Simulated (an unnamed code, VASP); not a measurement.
# Si in VASP and in the unnamed code

```
CELL_PARAMETERS angstrom
3.90646 0.00000 0.00000
-1.95323 3.38309 0.00000
0.00000 0.00000 6.45682
ATOMIC_POSITIONS crystal
Si 0.66667 0.33333 0.93699
Si 0.33333 0.66667 0.43699
Si 0.66667 0.33333 0.56301
Si 0.33333 0.66667 0.06301
```

This isn't the form of Si at room conditions, which is diamond.

Alike in both runs: task single point; functional LDA; k mesh 8 × 8 × 4; occupations fermi-dirac, width 0.05 eV; no spin polarisation.

```csv
,VASP,unnamed code
version,VASP 6.6.1,unnamed code
potentials or method,"VASP PAW LDA potentials, release 64 (Si)",unnamed-code PAW
plane-wave cutoff (eV),520,420
valence electrons in the cell,16,16
```

|  | VASP | unnamed code | unnamed code less VASP |
| --- | --- | --- | --- |
| gap on the k mesh at the Fermi level (eV) | 0.42 | 0.42 | +0.001 |
| least direct gap on the mesh (eV) | 0.77 | 0.76 | -0.009 |
| pressure (GPa) | -6.5 | -6.5 | -0.02 |
| rms of the force components (eV/Å) | 0.021 | 0.021 | +0.0001 |

Atom by atom the forces differ by 0.000 eV/Å (rms over components).

Caveats: the PAW data sets come from PBE, with cores solved anew for the run's functional, which leaves a small shift of forces and pressure (unnamed code).

How long it took:

|  | VASP | unnamed code |
| --- | --- | --- |
| wall time | not given | 2.2 s |
| run on | 1 core | 1 thread |
| processor | Intel Xeon 6975P-C (Granite Rapids) | Intel Xeon at 2.3 GHz |
| launch command | `mpirun -np 1 vasp_std > vasp.out` | `dft run input.yaml --threads 1 --pin off --max-ram 3584MiB --backend cpu --events-out ev --progress --plain --runs-dir out` |

Each run was timed once on a host shared with other jobs, which can slow it. A time includes anything else that the run computed. The unnamed code was a development build. These times show the scale of the cost.
